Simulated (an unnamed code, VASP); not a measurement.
# TaC (Tantalcarbide) in two plane-wave programs, part 2 of 2

Aim: how closely do two programs agree when they are given the same cell, functional and k mesh? The cell is taken from a series of VASP runs on this material, whose earlier steps may have relaxed, scaled or displaced it; both programs get it as it stands.

VASP 6.6.1 and the unnamed code.

So far: Set-up; VASP: zone-centre phonons, LDA; the unnamed code: zone-centre phonons, LDA.

### 4. Differences

Known differences besides the potentials themselves: the two LDA forms differ slightly; the data sets hold 17 valence electrons in the unnamed code (default PAW (the set named soft_2) files) and 15 in VASP; the cutoff is 420 eV in the unnamed code and 520 eV in VASP; VASP's log shows a relativistic correction to its local exchange, the unnamed code's none. Total energies have different zeros and are not compared.

Both answers:

```tsv
quantity	unnamed code	VASP	difference
optical mode 1 to 3 (cm⁻¹)	542.1	544.4	-0.42 %
```

Modes are paired by rising frequency and degeneracy, not by their patterns, so a pair may still set unlike modes beside each other.

### 5. The unnamed code: zone-centre phonons, PBE

Second derivatives magnify differences that forces hide, and they need a tight electronic threshold. The cell compared in this pair holds 22.46 Å³, against 22.09 Å³ for the pair before.

The cell is taken from a series of VASP runs on this material, whose earlier steps may have relaxed, scaled or displaced it; both programs get it as it stands.

input.yaml

```yaml
crystal:
  lattice:
    - [0.0, 2.2394376636, 2.2394376636]
    - [2.2394376636, 0.0, 2.2394376636]
    - [2.2394376636, 2.2394376636, 0.0]
  atoms:
    - { symbol: Ta, position: [0.0, 0.0, 0.0] }
    - { symbol: C, position: [0.5, 0.5, 0.5] }
hamiltonian:
  xc: pbe
  pseudopotentials: { kind: paw }
kpoints:
  mp_grid: { grid: [18, 18, 18] }
scf:
  occupations: { method: methfessel_paxton, width: 0.15 }
phonons:
  method: dfpt
  qpoints: [[0, 0, 0]]
```

Command:

```bash
dft run input.yaml --threads 4 --pin off --max-ram 9216MiB --backend cpu --events-out ev --progress --plain --runs-dir out
```

Numbers of over 12 decimals in the logs are rounded to 6 here.

The log of the run:

```text
[...]
Crystal: 2 atoms, lattice volume = 22.462 Å³
Basis set: ecut = 420 eV, 459 PW (Γ), exchange–correlation on 48×48×48 points (8 copies of the dense FFT grid, shifted against one another)
Bands: 13, of which v1, the nominal top of the filled ones, is band 9 counted from 1 (8 counted from 0)
Symmetry: 48 space group operations
k-points: 480 of 5832 (irreducible under 8 space group operations, time reversal used)
[...]
k-point 479: bands = [... 5 lower, 14.5412, 14.7273, 14.7461, 20.7507, 21.7606, 23.6997, 24.4897, 25.9261, ... 4 higher]
[...]
ASR residual: 1.545e-4 → 0.000e0 eV/Å²; symmetrization residual: 4.316e-7 eV/Å²
  ASR residual per site (eV/Å²): 1.55e-4 1.46e-4
  Γ frequencies (cm⁻¹): 0.00 0.00 0.00 538.01 538.01 538.01
[...]
--- Phonons (arbitrary-q DFPT): 1 explicit q-point ---
[...]
[key lines of the parts left out:]
SCF converged after 7 iterations
Free energy (F): -10184.382052 eV
Fermi energy:    19.666735 eV
```

The job ended after 11 s (4 threads of Arm Neoverse V1, shared host; peak memory 0.7 GiB).

### 6. VASP: zone-centre phonons, PBE

The same cell, functional, mesh and smearing now go to VASP, with its own data sets and cutoff.

INCAR

```
SYSTEM = TaC
PREC = Accurate
ENCUT = 520
EDIFF = 1E-08
NELM = 100
ISMEAR = 1
SIGMA = 0.15
LREAL = .FALSE.
ALGO = Normal
GGA = PE
NBANDS = 13
LASPH = .TRUE.
LORBIT = 11
LWAVE = .FALSE.
LCHARG = .FALSE.
KPAR = 8
IBRION = 8
ISIF = 2
```

POSCAR

```
TaC
1.0
    0.0000000000      2.2394376636      2.2394376636
    2.2394376636      0.0000000000      2.2394376636
    2.2394376636      2.2394376636      0.0000000000
Ta C
1 1
Direct
    0.0000000000      0.0000000000      0.0000000000
    0.5000000000      0.5000000000      0.5000000000
```

KPOINTS

```
Automatic mesh
0
Gamma
18 18 18
0 0 0
```

PAW data sets: Ta_pv and C (PBE family, release 64).

Command:

```bash
mpirun -np 8 vasp_std
```

The log of the run:

```text
[banner, memory and clock lines left out]
running    8 mpi-ranks, on    1 nodes
[...]
[... a notice as in an earlier step ...]

 LDA part: xc-table for (Slater+PW92), standard interpolation
 POSCAR, INCAR and KPOINTS ok, starting setup
[...]
entering main loop
       N       E                     dE             d eps       ncg     rms          rms(c)
DAV:   1     0.802203285222E+02    0.80220E+02   -0.79978E+03  5078   0.113E+03
DAV:   2    -0.227524657059E+02   -0.10297E+03   -0.98198E+02  6255   0.297E+02
DAV:   3    -0.256669326877E+02   -0.29145E+01   -0.28853E+01  6053   0.449E+01
DAV:   4    -0.256877983939E+02   -0.20866E-01   -0.20857E-01  5730   0.411E+00
[...]
DAV:  14    -0.221985804196E+02    0.16267E-07   -0.13828E-07  5985   0.269E-03    0.514E-04
DAV:  15    -0.221985804329E+02   -0.13229E-07   -0.44866E-09  2835   0.580E-04    0.958E-05
DAV:  16    -0.221985804358E+02   -0.29286E-08   -0.11911E-09  2575   0.272E-04
   1 F= -.22198580E+02 E0= -.22197818E+02  d E =-.228599E-02
[...]
RMM:  11    -0.169916646333E+00   -0.37334E-06   -0.21955E-07 24389   0.212E-04    0.678E-06
RMM:  12    -0.169916675650E+00   -0.29317E-07   -0.13769E-07 24754   0.112E-04    0.164E-06
RMM:  13    -0.169916672612E+00    0.30387E-08   -0.79492E-08 25301   0.645E-05    0.288E-06
 first order change of Fermi-energy   0.23612E-03
 force on displaced ion       1 direction 1 : -11.982   0.000   0.000
 Linear response progress:
  Degree of freedom:   2/  2
       N       E                     dE             d eps       ncg     rms          rms(c)
RMM:   1    -0.124055771554E+00   -0.12406E+00    0.38762E-02 27430   0.212E+00
RMM:   2    -0.120014202464E+00    0.40416E-02   -0.33789E-03 21528   0.395E-01    0.150E-01
RMM:   3    -0.120411348318E+00   -0.39715E-03   -0.81219E-04 18805   0.179E-01    0.712E-02
RMM:   4    -0.121355423362E+00   -0.94408E-03   -0.45210E-04 20083   0.128E-01    0.180E-02
[...]
RMM:  10    -0.121403864298E+00    0.34644E-07   -0.15642E-08 25133   0.905E-05    0.997E-06
RMM:  11    -0.121403939365E+00   -0.75067E-07   -0.61751E-10 24009   0.272E-05    0.152E-06
RMM:  12    -0.121403938620E+00    0.74493E-09    0.33763E-09 22470   0.885E-06    0.717E-07
 first order change of Fermi-energy   0.16054E-03
 force on displaced ion       2 direction 1 : -11.986   0.000   0.000
 Linear response finished
```

Hardware: 8 MPI ranks of AMD EPYC 9R45 (Zen 5), shared host.

From OUTCAR (step 6):

```text
  Total       -0.0008065     -0.0008065     -0.0008065      0.0000000      0.0000000      0.0000000
  in kB       -0.0575287     -0.0575287     -0.0575287      0.0000000      0.0000000      0.0000000
  external PRESSURE =      -0.0575287 kB  Pullay stress =       0.0000000 kB

 POSITION                                       TOTAL-FORCE (eV/Angst)
 -----------------------------------------------------------------------------------
      0.00000      0.00000      0.00000         0.000000     -0.000000     -0.000000
      2.23944      2.23944      2.23944        -0.000000      0.000000      0.000000
 -----------------------------------------------------------------------------------
    total drift:                                0.000000     -0.000000     -0.000000

[... 1 part as in an earlier step ...]

[... 1 further part left out ...]
```

### 7. Side by side

Both answers:

```tsv
quantity	unnamed code	VASP	difference
optical mode 1 to 3 (cm⁻¹)	538.0	537.9	+0.01 %
```

Modes are paired by rising frequency and degeneracy, not by their patterns, so a pair may still set unlike modes beside each other.

### 8. Outcome

```yaml
r_m_s_difference_of_the_optical_zone_centre_modes_each_program_s_sorted_by_frequency_zone_centre_phonons_lda: 2.3 cm⁻¹
r_m_s_difference_of_the_optical_zone_centre_modes_each_program_s_sorted_by_frequency_zone_centre_phonons_pbe: 0.074 cm⁻¹
```

What this shows: The r.m.s. difference of the optical zone-centre modes, each program's sorted by frequency is 2.3 cm⁻¹ (zone-centre phonons, LDA). 2 further runs of this series are not shown here. How closely two codes agree says nothing of how well the functional describes the real material.

[Lines on the potential files, build, host, timing and source positions are cut from VASP's logs without a mark.]

[Logs are printed without paths, hosts, clocks, repeated set-up lines and the standing remarks that a program may print on its own settings, such as how far it seeks lower states.]

[Hosts, paths, dates, database ids (printed as entryN), source tags and the programs' standing remarks are cut or masked in the printed files.]
